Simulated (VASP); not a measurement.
# Ti3Sn (P6_3/mmc) in VASP: further runs

Ti3Sn is run at these levels: PBEsol; tasks: single point.

All numbers are computed with VASP 6.6.1; they aren't measurements. Logs are shortened: lines on timing, memory, paths and dates and some standing lists are left out, and cuts for length are marked.

### Step 1. The cell of the first run

The structure is hexagonal, space group P6_3/mmc (No. 194). The conventional cell has a = 5.839 Å, b = 5.839 Å, c = 4.700 Å, α = 90.00°, β = 90.00°, γ = 120.00°. Ti (site symmetry mm2) has 8 Ti at 2.88 to 2.96 Å and 4 Sn at 2.91 to 2.92 Å within 3.8 Å. Sn (site symmetry -6m2) has 12 Ti at 2.91 to 2.92 Å within 3.8 Å.

### Step 2. Single point, PBEsol

The input, INCAR:

```
SYSTEM = Ti3Sn
PREC = Accurate ; ENCUT = 500
EDIFF = 1E-6 ; ISMEAR = 0
SIGMA = 0.1 ; LREAL = .False.
LASPH = .True. ; NELM = 120
ALGO = Normal ; ISIF = 2
LWAVE = .False. ; LCHARG = .False.
GGA = PS ; NBANDS = 60
GGA_COMPAT = .False.
```

The input, KPOINTS:

```
Automatic mesh
0
Gamma
  6 6 8
  0 0 0
```

The input, POSCAR:

```
Ti3Sn
1.0
    5.8393348559      0.0000000000      0.0000000000
   -2.9196674279      5.0570123264      0.0000000000
    0.0000000000      0.0000000000      4.7003421380
Ti Sn
6 2
Direct
    0.1641639949      0.3283279898      0.7500000000
    0.6716720102      0.8358360051      0.7500000000
    0.1641639949      0.8358360051      0.7500000000
    0.8358360051      0.6716720102      0.2500000000
    0.3283279898      0.1641639949      0.2500000000
    0.8358360051      0.1641639949      0.2500000000
    0.6666666667      0.3333333333      0.7500000000
    0.3333333333      0.6666666667      0.2500000000
```

Potentials or basis: VASP PAW PBE potentials, release 64 (Ti_sv, Sn_d).

Command:

```
cat potpaw_PBE.64/Ti_sv/POTCAR potpaw_PBE.64/Sn_d/POTCAR > POTCAR
mpirun -np 1 vasp_std > vasp.out
```

OUTCAR:

```text
SYSTEM = Ti3Sn
   PREC = Accurate
   ENCUT = 500
   EDIFF = 1E-6
   ISMEAR = 0
   LREAL = .False.
   LASPH = .True.
   NELM = 120
   ISIF = 2
   GGA = PS

 ion  position               nearest neighbor table
   1  0.164  0.328  0.750-   3 2.88   2 2.88   5 2.88   5 2.88   6 2.88   6 2.88   8 2.91   8 2.91
                             7 2.92   7 2.92
   2  0.672  0.836  0.750-   3 2.88   1 2.88   4 2.88   4 2.88   6 2.88   6 2.88   8 2.91   8 2.91
                             7 2.92   7 2.92
   3  0.164  0.836  0.750-   1 2.88   2 2.88   5 2.88   5 2.88   4 2.88   4 2.88   8 2.91   8 2.91
                             7 2.92   7 2.92
   4  0.836  0.672  0.250-   6 2.88   5 2.88   2 2.88   2 2.88   3 2.88   3 2.88   7 2.91   7 2.91
                             8 2.92   8 2.92
   5  0.328  0.164  0.250-   6 2.88   4 2.88   1 2.88   1 2.88   3 2.88   3 2.88   7 2.91   7 2.91
                             8 2.92   8 2.92
   6  0.836  0.164  0.250-   4 2.88   5 2.88   2 2.88   2 2.88   1 2.88   1 2.88   7 2.91   7 2.91
                             8 2.92   8 2.92
   7  0.667  0.333  0.750-   6 2.91   6 2.91   4 2.91   4 2.91   5 2.91   5 2.91   2 2.92   1 2.92
                             3 2.92   3 2.92   2 2.92   1 2.92
   8  0.333  0.667  0.250-   3 2.91   3 2.91   1 2.91   1 2.91   2 2.91   2 2.91   5 2.92   4 2.92
                             6 2.92   6 2.92   5 2.92   4 2.92

  LATTYP: Found a hexagonal cell.
 ALAT       =     5.8393348559
 C/A-ratio  =     0.8049447846

  Lattice vectors:

 A1 = (   5.8393348559,   0.0000000000,   0.0000000000)
 A2 = (  -2.9196674279,   5.0570123264,   0.0000000000)
 A3 = (   0.0000000000,   0.0000000000,   4.7003421380)

Analysis of symmetry for initial positions (statically):
=====================================================================
 Subroutine PRICEL returns:
 Original cell was already a primitive cell.

 Routine SETGRP: Setting up the symmetry group for a
 hexagonal supercell.

 Subroutine GETGRP returns: Found 24 space group operations
 (whereof 12 operations were pure point group operations)
 out of a pool of 24 trial point group operations.

The static configuration has the point symmetry D_3d.
 The point group associated with its full space group is D_6h.

Analysis of symmetry for dynamics (positions and initial velocities):
=====================================================================
 Subroutine PRICEL returns:
 Original cell was already a primitive cell.

 Routine SETGRP: Setting up the symmetry group for a
 hexagonal supercell.

 Subroutine GETGRP returns: Found 24 space group operations
 (whereof 12 operations were pure point group operations)
 out of a pool of 24 trial point group operations.

The dynamic configuration has the point symmetry D_3d.
 The point group associated with its full space group is D_6h.

 Subroutine INISYM returns: Found 24 space group operations
 (whereof 12 operations are pure point group operations),
 and found     1 'primitive' translations

----------------------------------------------------------------------------------------

                                     Primitive cell

  volume of cell :     138.7992

  direct lattice vectors                    reciprocal lattice vectors
     5.839334856  0.000000000  0.000000000     0.171252381  0.098872609  0.000000000
    -2.919667428  5.057012326  0.000000000     0.000000000  0.197745217  0.000000000
     0.000000000  0.000000000  4.700342138     0.000000000  0.000000000  0.212750470

  length of vectors
     5.839334856  5.839334856  4.700342138     0.197745217  0.197745217  0.212750470

  position of ions in fractional coordinates (direct lattice)
     0.164163995  0.328327990  0.750000000
     0.671672010  0.835836005  0.750000000
     0.164163995  0.835836005  0.750000000
     0.835836005  0.671672010  0.250000000
     0.328327990  0.164163995  0.250000000
     0.835836005  0.164163995  0.250000000
     0.666666667  0.333333333  0.750000000
     0.333333333  0.666666667  0.250000000

  ion indices of the primitive-cell ions
   primitive index   ion index
                 1           1
                 2           2
                 3           3
                 4           4
                 5           5
                 6           6
                 7           7
                 8           8

----------------------------------------------------------------------------------------

 KPOINTS: Automatic mesh

Automatic generation of k-mesh.
 Grid dimensions read from file:
 generate k-points for:    6    6    8

 Generating k-lattice:

  Cartesian coordinates                     Fractional coordinates (reciprocal lattice)
     0.028542064  0.016478768  0.000000000     0.166666667  0.000000000  0.000000000
     0.000000000  0.032957536  0.000000000     0.000000000  0.166666667  0.000000000
     0.000000000  0.000000000  0.026593809     0.000000000  0.000000000  0.125000000

  Length of vectors
     0.032957536  0.032957536  0.026593809

  Shift w.r.t. Gamma in fractional coordinates (k-lattice)
     0.000000000  0.000000000  0.000000000

 Subroutine IBZKPT returns following result:
 ===========================================

 Found     35 irreducible k-points:

 Following reciprocal coordinates:
            Coordinates               Weight
  0.000000  0.000000  0.000000      1.000000
  0.166667  0.000000  0.000000      6.000000
  0.333333  0.000000  0.000000      6.000000
  0.500000 -0.000000  0.000000      3.000000
  0.166667  0.166667  0.000000      6.000000
  0.333333  0.166667  0.000000     12.000000
[... 16 lines left out ...]
  0.166667  0.000000  0.375000     12.000000
  0.333333  0.000000  0.375000     12.000000
 [... further k-points ...]
   k-points           NKPTS =     35   k-points in BZ     NKDIM =     35   number of bands    NBANDS=     60
   number of dos      NEDOS =    301   number of ions     NIONS =      8
   total plane-waves  NPLWV =  82944
   dimension x,y,z NGX =    48 NGY =   48 NGZ =   36
   dimension x,y,z NGXF=    96 NGYF=   96 NGZF=   72
   ions per type =               6   2
   NGX,Y,Z   is equivalent  to a cutoff of  13.67, 13.67, 12.73 a.u.
   NGXF,Y,Z  is equivalent  to a cutoff of  27.33, 27.33, 25.47 a.u.
 SYSTEM =  Ti3Sn
   PREC   = accura    normal or accurate (medium, high low for compatibility)
   ISTART =      0    job   : 0-new  1-cont  2-samecut
   ICHARG =      2    charge: 1-file 2-atom 10-const
   ISPIN  =      1    spin polarized calculation?
   LNONCOLLINEAR =      F non collinear calculations
   LSORBIT =      F    spin-orbit coupling
   LASPH  =      T    aspherical Exc in radial PAW
   ENCUT  =  500.0 eV  36.75 Ry    6.06 a.u.  10.65 10.65  8.57*2*pi/ulx,y,z
   NELM   =    120;   NELMIN=  2; NELMDL= -5     # of ELM steps
   EDIFF  = 0.1E-05   stopping-criterion for ELM
   LREAL  =      F    real-space projection
   EDIFFG = 0.1E-04   stopping-criterion for IOM
   NSW    =      0    number of steps for IOM
   IBRION =     -1    ionic relax: 0-MD 1-quasi-New 2-CG
   NFREE  =      0    steps in history (QN), initial steepest desc. (CG)
   ISIF   =      2    stress and relaxation
   ISYM   =      2    0-nonsym 1-usesym 2-fastsym
   POTIM  = 0.5000    time-step for ionic-motion
   TEBEG  =    0.0;   TEEND  =   0.0 temperature during run
   PSTRESS=    0.0 pullay stress
   NELECT =     100.0000    total number of electrons
   NUPDOWN=      -1.0000    fix difference up-down
   EMIN   =  10.00;   EMAX   =-10.00  energy-range for DOS
   EFERMI =   0.00;   METHOD = LEGACY
   ISMEAR =     0;   SIGMA  =   0.10  broadening in eV -4-tet -1-fermi 0-gaus
   EFERMI_NEDOS =   21; number of points for ismear=-14 and -15
   IALGO  =     38    algorithm
   IMIX   =      4    mixing-type and parameters
     AMIX     =   0.40;   BMIX     =  1.00
     AMIX_MAG =   1.60;   BMIX_MAG =  1.00
  volume/ion in A,a.u.               =      17.35       117.08
  Fermi-wavevector in a.u.,A,eV,Ry     =   1.467616  2.773393 29.305558  2.153898
  Thomas-Fermi vector in A             =   2.583213
   LORBIT       =      0    0 simple, 1 ext, 2 COOP (PROOUT), +10 PAW based schemes
   GGA     = PS    functional components
   LHFCALC =     F    Hartree Fock is set to
   AEXX    =    0.0000 exact exchange contribution
   IVDW    =     0    specifies the selected vdW correction
   LEPSILON=     F    determine dielectric tensor
   LRPA    =     F    only Hartree local field effects (RPA)
 non-spin polarized calculation
 Gauss-broadening in eV      SIGMA  =   0.10
  energy-cutoff  :      500.00
  volume of cell :      138.80
 maximum number of plane-waves:      3557
 NGX is ok and might be reduce to    48
   NGX = 21   NGY = 21   NGZ = 17

 number of electron     100.0000000 magnetization

 number of electron      99.9999978 magnetization

 Free energy of the ion-electron system (eV)
  ---------------------------------------------------
  ext. energy  EPLUGINS =         0.00000000
  ---------------------------------------------------
  free energy    TOTEN  =       -61.34262804 eV

  energy without entropy =      -61.29714314  energy(sigma->0) =      -61.31988559

 E-fermi :   9.6849     XC(G=0): -11.9303

 val. band max:        9.6808984440   @ k =   0.1667   0.1667   0.2500
 cond. band min:       9.6889600624   @ k =   0.0000   0.0000   0.3750
 fundamental gap:      0.0080616184
 Fermi energy:         9.6849131172

 k-point     1 :       0.0000    0.0000    0.0000
  band No.  band energies     occupation
      1     -46.8739      2.00000
      2     -46.7890      2.00000
      3     -46.7890      2.00000
      4     -46.7785      2.00000
      5     -46.7428      2.00000
      6     -46.7428      2.00000
[... 52 lines left out ...]
     59      11.6657      0.00000
     60      11.6960      0.00000

 k-point     2 :       0.1667    0.0000    0.0000
  band No.  band energies     occupation
      1     -46.8697      2.00000
      2     -46.7936      2.00000
      3     -46.7891      2.00000
      4     -46.7764      2.00000
      5     -46.7447      2.00000
      6     -46.7427      2.00000
[... 1375 lines left out ...]
     59      11.3993      0.00000
     60      11.4545      0.00000

 k-point    24 :       0.3333    0.0000    0.3750
  band No.  band energies     occupation
      1     -46.8310      2.00000
      2     -46.7994      2.00000
      3     -46.7858      2.00000
      4     -46.7749      2.00000
      5     -46.7685      2.00000
      6     -46.7570      2.00000
[... 52 lines left out ...]
     59      11.3880      0.00000
     60      11.4626      0.00000

 [... further k-points ...]
[... 5 lines left out ...]
  --------------------------------------------------------------------------------------
  -------------------------------------------------------------------------------------
  Total       -0.0609182     -0.0609182     -0.0660068     -0.0000000      0.0000000      0.0000000
  in kB       -0.7031868     -0.7031868     -0.7619250     -0.0000000      0.0000000      0.0000000
  external PRESSURE =      -0.7227662 kB  Pullay stress =       0.0000000 kB

 VOLUME and BASIS-vectors are now :
 -----------------------------------------------------------------------------
  energy-cutoff  :      500.00
  volume of cell :      138.80
      direct lattice vectors                 reciprocal lattice vectors
     5.839334856  0.000000000  0.000000000     0.171252381  0.098872609  0.000000000
    -2.919667428  5.057012326  0.000000000     0.000000000  0.197745217  0.000000000
     0.000000000  0.000000000  4.700342138     0.000000000  0.000000000  0.212750470

 POSITION                                       TOTAL-FORCE (eV/Angst)
 -----------------------------------------------------------------------------------
      0.00000      1.66036      3.52526        -0.000000     -0.009597      0.000000
      1.48175      4.22683      3.52526         0.008311      0.004798      0.000000
     -1.48175      4.22683      3.52526        -0.008311      0.004798     -0.000000
      2.91967      3.39665      1.17509         0.000000      0.009597     -0.000000
      1.43791      0.83018      1.17509        -0.008311     -0.004798      0.000000
      4.40142      0.83018      1.17509         0.008311     -0.004798      0.000000
      2.91967      1.68567      3.52526         0.000000      0.000000      0.000000
     -0.00000      3.37134      1.17509        -0.000000      0.000000      0.000000
 -----------------------------------------------------------------------------------
    total drift:                               -0.000001      0.000000     -0.000000

  FREE ENERGIE OF THE ION-ELECTRON SYSTEM (eV)
  ---------------------------------------------------
  free  energy   TOTEN  =       -61.3426280359 eV

  energy  without entropy=      -61.2971431412  energy(sigma->0) =      -61.31988559
```

Run time: 5.1 min. Hardware: 1 thread of Intel Xeon Platinum 8259CL at 2.50GHz (Skylake/Cascade Lake), shared host; peak memory 0.39 GiB.

Results:

```yaml
Free_energy: -61.3426 eV
Pressure: -0.1 GPa
Largest_force: 0.010 eV/Å
Band_gap_on_the_k_mesh: zero (bands 50 and 51 overlap by 0.47 eV)
```

Forces in eV/Å, atoms in the order of the input:
```
Ti   0.000 -0.010  0.000
Ti   0.008  0.005  0.000
Ti  -0.008  0.005  0.000
Ti   0.000  0.010  0.000
Ti  -0.008 -0.005  0.000
Ti   0.008 -0.005  0.000
Sn   0.000  0.000  0.000
Sn   0.000  0.000  0.000
```

Levels at points of the mesh, in eV from the Fermi level:
| k point | band 47 | band 48 | band 49 | band 50 | band 51 | band 52 | band 53 | band 54 |
| --- | --- | --- | --- | --- | --- | --- | --- | --- |
| (0.00, 0.00, 0.00) | -1.02 | -1.02 | -0.94 | -0.49 | 0.38 | 0.45 | 0.45 | 0.49 |
| (0.50, 0.00, 0.00) | -0.69 | -0.64 | -0.55 | 0.30 | 0.33 | 0.33 | 0.44 | 0.66 |
| (0.00, 0.00, 0.50) | -1.03 | -1.03 | -0.44 | -0.44 | -0.16 | -0.16 | -0.16 | -0.16 |
| (0.50, 0.00, 0.50) | -0.59 | -0.59 | -0.29 | -0.29 | 0.05 | 0.05 | 0.37 | 0.37 |

Caveat: the PAW data sets were made with another functional, which shifts forces and pressure a little; spin-orbit coupling is left out, which moves the levels of the heavy elements.

### Step 3. Single point, PBEsol (17.87 Å³/atom)

This run uses another cell than the first one, of 17.87 Å³/atom.

The input, INCAR:

```
PREC = Accurate ; ENCUT = 500
EDIFF = 1E-6 ; ISMEAR = 0
SIGMA = 0.1 ; LREAL = F
LASPH = T ; NELM = 120
ALGO = Normal ; ISIF = 2
LWAVE = F ; LCHARG = F
GGA = PS ; NBANDS = 60
GGA_COMPAT = F
```

The input, KPOINTS:

```
regular mesh
0
Gamma
  6 6 8
```

The input, POSCAR:

```
Ti3Sn
1.0
    5.9000735438      0.0000000000      0.0000000000
   -2.9500367719      5.1096135731      0.0000000000
    0.0000000000      0.0000000000      4.7421862496
Ti Sn
6 2
Direct
    0.1638607307      0.3277214613      0.7500000000
    0.6722785387      0.8361392693      0.7500000000
    0.1638607307      0.8361392693      0.7500000000
    0.8361392693      0.6722785387      0.2500000000
    0.3277214613      0.1638607307      0.2500000000
    0.8361392693      0.1638607307      0.2500000000
    0.6666666667      0.3333333333      0.7500000000
    0.3333333333      0.6666666667      0.2500000000
```

Potentials or basis: VASP PAW PBE potentials, release 64 (Ti_sv, Sn_d).

Command:

```
cat potpaw_PBE.64/Ti_sv/POTCAR potpaw_PBE.64/Sn_d/POTCAR > POTCAR
mpirun -np 1 vasp_std > vasp.out
```

It took 6.4 min on 1 thread of Intel Xeon Platinum 8259CL at 2.50GHz (Skylake/Cascade Lake), shared host; peak memory 0.38 GiB.

The run converged. Its results:

| Quantity | Value |
| --- | --- |
| Free energy | -61.2966 eV |
| Pressure | -3.6 GPa |
| Band gap on the k mesh | zero (bands 50 and 51 overlap by 0.47 eV) |

Forces on the atoms (eV/Å):
```
Ti   0.000  0.003  0.000
Ti  -0.002 -0.001  0.000
Ti   0.002 -0.001  0.000
Ti   0.000 -0.003  0.000
Ti   0.002  0.001  0.000
Ti  -0.002  0.001  0.000
Sn   0.000  0.000  0.000
Sn   0.000  0.000  0.000
```

Levels at points of the mesh, in eV from the Fermi level:
```csv
k point,band 48,band 49,band 50,band 51,band 52,band 53
"(0.00, 0.00, 0.00)",-0.97,-0.94,-0.51,0.37,0.44,0.44
"(0.50, 0.00, 0.00)",-0.62,-0.55,0.31,0.32,0.33,0.42
"(0.00, 0.00, 0.50)",-1.03,-0.42,-0.42,-0.16,-0.16,-0.16
"(0.50, 0.00, 0.50)",-0.57,-0.28,-0.28,0.05,0.05,0.35
```

Caveat: the cell stands under tension; the PAW data sets were made with another functional, which shifts forces and pressure a little; spin-orbit coupling is left out, which moves the levels of the heavy elements.

### Step 4. Single point, PBEsol (18.39 Å³/atom)

This run uses another cell than the first one, of 18.39 Å³/atom.

INCAR is that of step 3.

The input, KPOINTS:

```
Automatic mesh
0
Gamma
  6 6 8
```

POSCAR: that of step 3 with these lines changed.

```diff
@@ -2,5 +2,5 @@
 1.0
-    5.9000735438      0.0000000000      0.0000000000
-   -2.9500367719      5.1096135731      0.0000000000
-    0.0000000000      0.0000000000      4.7421862496
+    5.9568085007      0.0000000000      0.0000000000
+   -2.9784042504      5.1587474870      0.0000000000
+    0.0000000000      0.0000000000      4.7877869918
 Ti Sn
```

Command:

```
cat potpaw_PBE.64/Ti_sv/POTCAR potpaw_PBE.64/Sn_d/POTCAR > POTCAR
mpirun -np 1 vasp_std > vasp.out
```

It took 7.2 min on 1 thread of Intel Xeon Platinum 8259CL at 2.50GHz (Skylake/Cascade Lake), shared host; peak memory 0.39 GiB.

It converged, with:

| Quantity | Value |
| --- | --- |
| Free energy | -61.1662 eV |
| Pressure | -6.6 GPa |
| Largest force | 0.012 eV/Å |
| Band gap on the k mesh | zero (bands 50 and 51 overlap by 0.45 eV) |

Forces on the atoms (eV/Å):
```
Ti   0.000 -0.012  0.000
Ti   0.011  0.006  0.000
Ti  -0.011  0.006  0.000
Ti   0.000  0.012  0.000
Ti  -0.011 -0.006  0.000
Ti   0.011 -0.006  0.000
Sn   0.000  0.000  0.000
Sn   0.000  0.000  0.000
```

Levels at points of the mesh, in eV from the Fermi level:
```csv
k point,band 48,band 49,band 50,band 51,band 52,band 53
"(0.00, 0.00, 0.00)",-0.94,-0.94,-0.53,0.36,0.42,0.42
"(0.50, 0.00, 0.00)",-0.60,-0.54,0.30,0.31,0.31,0.40
"(0.00, 0.00, 0.50)",-1.03,-0.40,-0.40,-0.15,-0.15,-0.15
"(0.50, 0.00, 0.50)",-0.55,-0.27,-0.27,0.04,0.04,0.34
```

Caveat: the cell stands under tension; the PAW data sets were made with another functional, which shifts forces and pressure a little; spin-orbit coupling is left out, which moves the levels of the heavy elements.

### Step 5. Summary

| cell | gap on the mesh (eV) | pressure (GPa) | largest force (eV/Å) |
| --- | --- | --- | --- |
| a = 5.839, b = 5.839, c = 4.700 Å, angles 90.0, 90.0, 120.0°, 8 atoms, atomic positions A | none | -0.1 | 0.01 |
| a = 5.900, b = 5.900, c = 4.742 Å, angles 90.0, 90.0, 120.0°, 8 atoms, atomic positions B | none | -3.6 | - |
| a = 5.957, b = 5.957, c = 4.788 Å, angles 90.0, 90.0, 120.0°, 8 atoms, atomic positions B | none | -6.6 | 0.01 |

Alike in all rows: task single point; level PBEsol; potentials or basis VASP PAW PBE potentials, release 64 (Ti_sv, Sn_d); no spin polarisation; k mesh 6 × 6 × 8; cutoff (eV) 500; smearing gaussian 0.1 eV.

Caveats: the PAW data sets were made with another functional, which shifts forces and pressure a little; spin-orbit coupling is left out, which moves the levels of the heavy elements; the cell stands under tension (at least some runs).

Absolute energies hang on the potentials; compare differences alone.

The gap in the log of VASP goes by the Fermi energy; the results here count the filled bands.